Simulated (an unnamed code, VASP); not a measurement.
# Ba (bcc) in two plane-wave programs

Aim: how closely do two programs agree when they are given the same cell, functional and k mesh? The cell is taken from a series of runs on this material, whose earlier steps may have relaxed, scaled, displaced or heated it; both programs get it as it stands.

Program: the unnamed code. Level of theory: plane waves, with VASP 6.6.1 beside it; r2SCANh with an exact-exchange share of 0.1. Results are calculated unless marked as measured.

**1. Starting point**

Symmetry: Im-3m, No. 229, cubic system. The conventional cell has a = 5.069 Å, b = 5.069 Å, c = 5.069 Å, α = 90.00°, β = 90.00°, γ = 90.00°. Nearest to Ba lie 8 Ba at 4.39 Å.

Coordinates:

```cif
data_structure
_symmetry_space_group_name_H-M 'P 1'
_symmetry_Int_Tables_number 1
_cell_length_a 4.3903
_cell_length_b 4.3903
_cell_length_c 4.3903
_cell_angle_alpha 109.471
_cell_angle_beta 109.471
_cell_angle_gamma 109.471
_cell_volume 65.14
loop_
_atom_site_label
_atom_site_type_symbol
_atom_site_fract_x
_atom_site_fract_y
_atom_site_fract_z
_atom_site_occupancy
Ba1 Ba 0.00000 0.00000 0.00000 1
```

**2. The unnamed code: single point, r2SCANh with an exact-exchange share of 0.1**

The unnamed code runs on its default PAW (the set named soft_2) files.

With cell and atoms fixed, the geometry can't cause a difference; cores, projectors, grids and the points listed under the comparison can.

The input, input.yaml:

```yaml
crystal:
  lattice:
    - [-2.5347296389, 2.5347296389, 2.5347296389]
    - [2.5347296389, -2.5347296389, 2.5347296389]
    - [2.5347296389, 2.5347296389, -2.5347296389]
  atoms:
    - { symbol: Ba, position: [0.0, 0.0, 0.0] }
basis:
  ecutwfc: 500
  xc_grid: 2
hamiltonian:
  xc: r2scanh
kpoints:
  mp_grid: { grid: [6, 6, 6] }
scf:
  occupations: { method: fermi_dirac, width: 0.05 }
  max_iter: 150
output:
  forces: true
  stress: true
checkpoint:
  write: "../Ba.r2scanh.run"
  compress: false
  write_wavefunctions: false
  write_every: 100000
```

Run with:

```sh
> dft run input.yaml --threads 8 --pin off --max-ram 13189MiB --backend cpu --events-out ev --progress --plain --runs-dir out
```

Numbers of over 12 decimals in the logs are rounded to 6 here.

Log:

```text
Warning: output.stress: scf.convergence.dr2_threshold = 1e-7 eV (the SCF's general default) is looser than the 1e-10 eV advised for a printed stress (1e-10 eV for each atom of the cell: 1). What an SCF threshold leaves in a stress goes as its square root, and in the free energy as the threshold itself, and one threshold admits the most on a small cell: [figures from the program's tests cut] Set scf.convergence.dr2_threshold to 1e-10 eV or tighter. The threshold is an SCF's pass mark: one that does not reach it within its budget of iterations ends unconverged, or closes short of it on a stop that the run arms, and scf.convergence.dr2_threshold's page says what that costs each kind of run
Warning: output.stress: scf.exx.energy_threshold = 1e-6 eV is looser than the 1e-8 eV advised for a stress under a hybrid functional (1e-8 eV for each atom of the cell: 1). Every SCF of the exchange loop can meet its threshold on dr2 while the loop round them stops early: no threshold on dr2 bounds what that leaves in the stress. Set scf.exx.energy_threshold to 1e-8 eV or tighter. The threshold is the loop's pass mark: a loop that does not reach it within its budget of cycles ends unconverged, and scf.exx.energy_threshold's page has the law
Engine: dft, aarch64-unknown-linux-gnu
Pseudopotentials: kind: paw
Pseudopotential: Ba, paw, valence charge 10, recommended cutoff 500 eV (meta_gga), Ba.paw
Functional definition: r2SCANh
  parameter a = 0.1
  parameter k0 = 0.174
  parameter k1 = 0.065
  parameter a1 = 4.9479
  exchange = (1 - a)*r2scan_x(k0 = k0, k1 = k1, a1 = a1) + a*exact_x
  correlation = r2scan_c
Crystal: 1 atoms, lattice volume = 65.141 Å³
Basis set: ecut = 500 eV, 1601 PW (Γ), exchange–correlation on 72×72×72 points (8 copies of the dense FFT grid, shifted against one another)
Bands: 9, of which v1, the nominal top of the filled ones, is band 5 counted from 1 (4 counted from 0)
Symmetry: 48 space group operations
Space group: Im-3m (ITA 229), of the structure as read, at distance tolerance 4.0e-5 Å
k-points: 16 of 216
Non-local potential: Ba, projectors of the file, l = 0: 3, l = 1: 2, l = 2: 2, l = 3: 2
PAW form: soft (Blöchl's): semilocal exchange-correlation on the pseudo side does not see the compensation charge
PAW frozen core: Ba, regenerated for the run's functional, and the local potential with it (the file was generated under x = pbe(κ = 0.804, μ = 0.219515), c = pbe(β = 0.066725))
PAW one-centre angular grid: Ba, 302 points (default); XC on 160 Gauss nodes
Initial density: superposition of atomic densities (neutral atoms: chi_scale 0, normalization atom), corrected by the library's trained network
Initial wavefunctions: pseudopotential atomic-orbital guess
Functional: x = r2scan, c = r2scan; τ floored in thin density (d = 2e-4 eV/Å³), warm-up for x = 0.9 r2scan + 0.1 exact, c = r2scan; τ floored in thin density (d = 2e-4 eV/Å³)
SCF iter   1: F=—  HF=-5964.417929 eV  |F-HF|=—  |Δ(HF+E_count)|=         —  Δρ=2.76e-3  dr2=1.04e-2  dr2_τ=9.71e-4  ethr=1.77e-3  ⟨swp⟩=13.5  Hψ=1065  notcnv=0
preconditioner: auto → Kerker (q_TF=auto, 1.996 Å⁻¹)  [metal: Δε(μ)=0.049 eV  Ē_g=3.019 eV  σ=0.050 eV  W_gap=0.23  n_scr=12 (ndim 8)  ℏωp=6.5 eV  f_vac=0.000  D(μ)=1.26/eV (n_scr^D=12)]
SCF iter   2: F=—  HF=-5964.464910 eV  |F-HF|=—  |Δ(HF+E_count)|=   4.70e-2  Δρ=1.97e-3  dr2=5.07e-3  dr2_τ=8.18e-5  ethr=1.04e-4  ⟨swp⟩=5.2  Hψ=507  notcnv=0  defer=19
iter 3 solved again at ethr=2.58e-6 eV; its pass at ethr=5.07e-5 eV (dr2=2.58e-4 eV) is discarded
SCF iter   3: F=—  HF=-5964.463914 eV  |F-HF|=—  |Δ(HF+E_count)|=   9.96e-4  Δρ=5.41e-4  dr2=2.34e-4  dr2_τ=5.30e-5  ethr=2.58e-6  ⟨swp⟩=4.3  Hψ=774  notcnv=0  defer=3
eigensolver tolerance schedule: the retry pair's looser diagonalisation over-reported the residual by 0.10 of it (diagonalisation noise at 0.11 of the residual, at the tolerance the schedule requests for it); recorded, not acted on — ethr = c·dr2/N_el stays at c = 1.0e-1
SCF iter   4: F=—  HF=-5964.464128 eV  |F-HF|=—  |Δ(HF+E_count)|=   2.14e-4  Δρ=1.98e-4  dr2=5.30e-5  dr2_τ=2.18e-6  ethr=2.34e-6  ⟨swp⟩=3.1  Hψ=307  notcnv=0
SCF iter   5: F=—  HF=-5964.464133 eV  |F-HF|=—  |Δ(HF+E_count)|=   5.52e-6  Δρ=3.79e-5  dr2=8.35e-7  dr2_τ=3.13e-7  ethr=5.30e-7  ⟨swp⟩=3.8  Hψ=326  notcnv=0
SCF iter   6: F=—  HF=-5964.464136 eV  |F-HF|=—  |Δ(HF+E_count)|=   2.61e-6  Δρ=1.37e-5  dr2=1.29e-7  dr2_τ=2.93e-9  ethr=8.35e-9  ⟨swp⟩=5.0  Hψ=395  notcnv=0
SCF iter   7: F=—  HF=-5964.464136 eV  |F-HF|=—  |Δ(HF+E_count)|=   8.35e-8  Δρ=5.31e-6  dr2=1.60e-8  dr2_τ=1.50e-9  ethr=1.29e-9  ⟨swp⟩=3.4  Hψ=276  notcnv=0
SCF iter   8: F=—  HF=-5964.464136 eV  |F-HF|=—  |Δ(HF+E_count)|=   2.30e-8  Δρ=2.25e-6  dr2=3.49e-9  dr2_τ=2.97e-10  ethr=1.60e-10  ⟨swp⟩=3.9  Hψ=309  notcnv=0
SCF iter   9: F=-5964.464136 eV  HF=-5964.464136 eV  |F-HF|=2.01e-10  |Δ(HF+E_count)|=   4.55e-9  Δρ=4.71e-7  dr2=2.79e-10  dr2_τ=2.32e-11  ethr=3.49e-11  ⟨swp⟩=4.2  Hψ=334  notcnv=0
SCF 1 converged in 9 iterations: F = -5964.464136 eV  dr2 = 2.79e-10
  greatest PAW one-centre occupation: 0.952 electrons in one spin orbital (limit 2), on the Ba atom at site 0 (counted from 0), in its partial waves of l = 0
Initial density: handed on by an earlier stage of this run
Initial wavefunctions: those handed on with the density
Functional: x = 0.9 r2scan + 0.1 exact, c = r2scan; τ floored in thin density (d = 2e-4 eV/Å³)
Frozen-core exchange: fock
iter 1 solved again at ethr=5.84e-7 eV; its pass at ethr=1.00e-1 eV (dr2=5.84e-5 eV) is discarded
SCF iter   1: F=—  HF=-5964.516453 eV  |F-HF|=—  |Δ(HF+E_count)|=         —  Δρ=3.96e-4  dr2=2.58e-4  dr2_τ=9.55e-6  ethr=5.84e-7  ⟨swp⟩=10.8  Hψ=1113  notcnv=0
eigensolver tolerance schedule calibrated: the retry pair's looser diagonalisation under-reported the residual by θ = 0.70 (0.13/decade); ethr = c·dr2/N_el runs at the constant in force after the calibration composes with the one it found (an armed cap, an earlier calibration), c = 5.6e-2
preconditioner: auto → Kerker (q_TF=auto, 1.996 Å⁻¹)  [metal: Δε(μ)=0.111 eV  Ē_g=3.381 eV  σ=0.050 eV  W_gap=0.48  n_scr=12 (ndim 8)  ℏωp=6.5 eV  f_vac=0.000  D(μ)=0.77/eV (n_scr^D=0)]
SCF iter   2: F=—  HF=-5964.516868 eV  |F-HF|=—  |Δ(HF+E_count)|=   4.16e-4  Δρ=3.04e-4  dr2=1.37e-4  dr2_τ=1.71e-6  ethr=5.84e-7  ⟨swp⟩=3.8  Hψ=263  notcnv=0
preconditioner: auto → none  [insulator: Δε(μ)=0.132 eV  Ē_g=3.385 eV  σ=0.050 eV  W_gap=0.56  n_scr=12 (ndim 8)  ℏωp=6.5 eV  f_vac=0.000  D(μ)=0.70/eV (n_scr^D=0)]
SCF iter   3: F=—  HF=-5964.516874 eV  |F-HF|=—  |Δ(HF+E_count)|=   6.04e-6  Δρ=6.81e-5  dr2=3.62e-6  dr2_τ=4.16e-7  ethr=5.84e-7  ⟨swp⟩=3.6  Hψ=326  notcnv=0
SCF iter   4: F=-5964.516875 eV  HF=-5964.516875 eV  |F-HF|=2.84e-8  |Δ(HF+E_count)|=   4.69e-7  Δρ=1.63e-5  dr2=1.32e-7  dr2_τ=6.92e-9  ethr=1.78e-8  ⟨swp⟩=4.2  Hψ=420  notcnv=0
SCF 2 stopped early in 4 iterations: F = -5964.516875 eV  dr2 = 1.32e-7
  greatest PAW one-centre occupation: 0.953 electrons in one spin orbital (limit 2), on the Ba atom at site 0 (counted from 0), in its partial waves of l = 0
hybrid outer 1: dexx = +5.991e-4 eV, tail = 3.79e-7 eV
Frozen-core exchange: fock
SCF iter   1: F=—  HF=-5964.516876 eV  |F-HF|=—  |Δ(HF+E_count)|=         —  Δρ=4.97e-6  dr2=1.33e-8  dr2_τ=2.49e-9  ethr=1.89e-8  ⟨swp⟩=8.7  Hψ=560  notcnv=0
preconditioner: auto → none  [insulator: Δε(μ)=0.152 eV  Ē_g=3.383 eV  σ=0.050 eV  W_gap=0.62  n_scr=12 (ndim 8)  ℏωp=6.5 eV  f_vac=0.000  D(μ)=0.64/eV (n_scr^D=0)]
SCF iter   2: F=-5964.516876 eV  HF=-5964.516876 eV  |F-HF|=1.39e-9  |Δ(HF+E_count)|=   4.79e-9  Δρ=2.62e-6  dr2=3.15e-9  dr2_τ=3.00e-10  ethr=1.29e-10  ⟨swp⟩=4.5  Hψ=341  notcnv=0  defer=6
SCF 3 converged in 2 iterations: F = -5964.516876 eV  dr2 = 3.15e-9
  Residual-converged pass: ⟨swp⟩=3.9  Hψ=331  notcnv=0  max |occ|·‖R‖ = 2.4e-6 eV (tolerance 2.4e-6 eV)  dr2=3.25e-9  dr2_τ=3.16e-10  dr2_onsite=2.46e-10  max |Δocc| = 2.3e-10
hybrid outer 2: dexx = +4.064e-9 eV, tail = 7.36e-9 eV, Δε = 4.02e-4 eV (about 8.49e-5 eV left of the loop's levels)
hybrid SCF converged: 2 outer / 6 inner (+9 warm-up), last move |dexx| = 4.06e-9 eV, tail = 7.36e-9 eV
Stability not checked: this state was not tested for a lower state beside it, because the functional holds exact exchange (a hybrid, or Hartree-Fock), whose exchange loop this test does not read (fock_operator; see scf.lower_state_search)
Free energy (F): -5964.516876 eV
Frozen-core exchange: fock
Harris-Foulkes:  -5964.516876 eV  (|F-HF|=1.39e-9)
Internal energy: -5964.511076 eV  (E = F + TS)
E sigma→0 (E₀):  -5964.513976 eV
Entropy (-TS):   -0.005800 eV (-5.800 meV/atom)
Fermi energy:    5.769291 eV
--- Per-component energies (eV) ---
  E_band       = -98.878087
  E_kinetic    = 165.970075
  E_local      = -383.564578  (includes V_loc(G=0)·N_el)
  E_nonlocal   = 55.827588
  E_hartree    = 120.653335
  E_xc         = -141.143219
  E_vxc        = -130.962047  (∫ρ·V_xc dr)
  E_exx        = -8.800069  (= α·E_x^exact, valence–valence)
  E_paw        = -5256.615644  (= ΣΔE_a)
  E_vpaw       = -36.027712  (= ΣTr[D̂ρ^β])
  E_aug_tail   = -0.000001  (compensation charges beyond the density's cutoff)
  E_vtau       = 6.171256  (kinetic-family band-sum trace: ∫τ·v_τ [+ j·A + Jᵃ·Aᵃ] dr)
  E_ewald      = -516.856617
  E_core_change = 0.018054  (= ΣΔE_core)
  E_smearing   = -0.005800  (= −TS)
  E_closure    = -0.000000  (closes the sum)
  Σ components = -5964.516876   (vs F -5964.516876, Δ=-9.09e-13)
--- Forces (eV/Å), atoms counted from 1 ---
  atom   1  Ba     0.00000000    -0.00000000    -0.00000000
  max |Σ_I F_I| component: 3.78e-31 eV/Å
--- Stress (GPa, compression-positive) ---
        0.193480       0.000000      -0.000000
        0.000000       0.193480      -0.000000
       -0.000000      -0.000000       0.193480
  P = ⅓ Tr σ = 0.1935 GPa (1.935 kbar)
--- Band table (eV; the first three rows and the last of 16) ---
  k-point 0: bands = ["-25.2775", "-9.4540", "-9.4540", "-9.4540", "2.4457", "8.0647", "8.0647"]
  k-point 1: bands = ["-25.2669", "-9.5721", "-9.4887", "-9.4552", "2.9826", "7.6275", "7.6486"]
  k-point 2: bands = ["-25.2458", "-9.7939", "-9.5573", "-9.4577", "4.1574", "6.8238", "7.0575"]
  k-point 15: bands = ["-25.2048", "-9.7522", "-9.7522", "-9.7522", "4.9467", "4.9467", "10.1596"]
  guard bands above this table: 2 of the run's 9 bands. The solve was not asked for them (output.publish_guard_bands: true or output.eigenvalues: true publishes all)
```

Wall time 32 s (8 threads of Arm Neoverse N1, overloaded host).

The run ends at a pressure of 0.19 GPa.

(Part 1 of 2 ends here.)

[Lines on the potential files, build, host, timing and source positions are cut from VASP's logs without a mark.]

[Logs are printed without paths, hosts, clocks, repeated set-up lines and the standing remarks that a program may print on its own settings, such as how far it seeks lower states.]

[Hosts, paths, dates, database ids (printed as entryN), source tags and the programs' standing remarks are cut or masked in the printed files.]

[VASP runs that did not converge can be left out without a line of their own.]
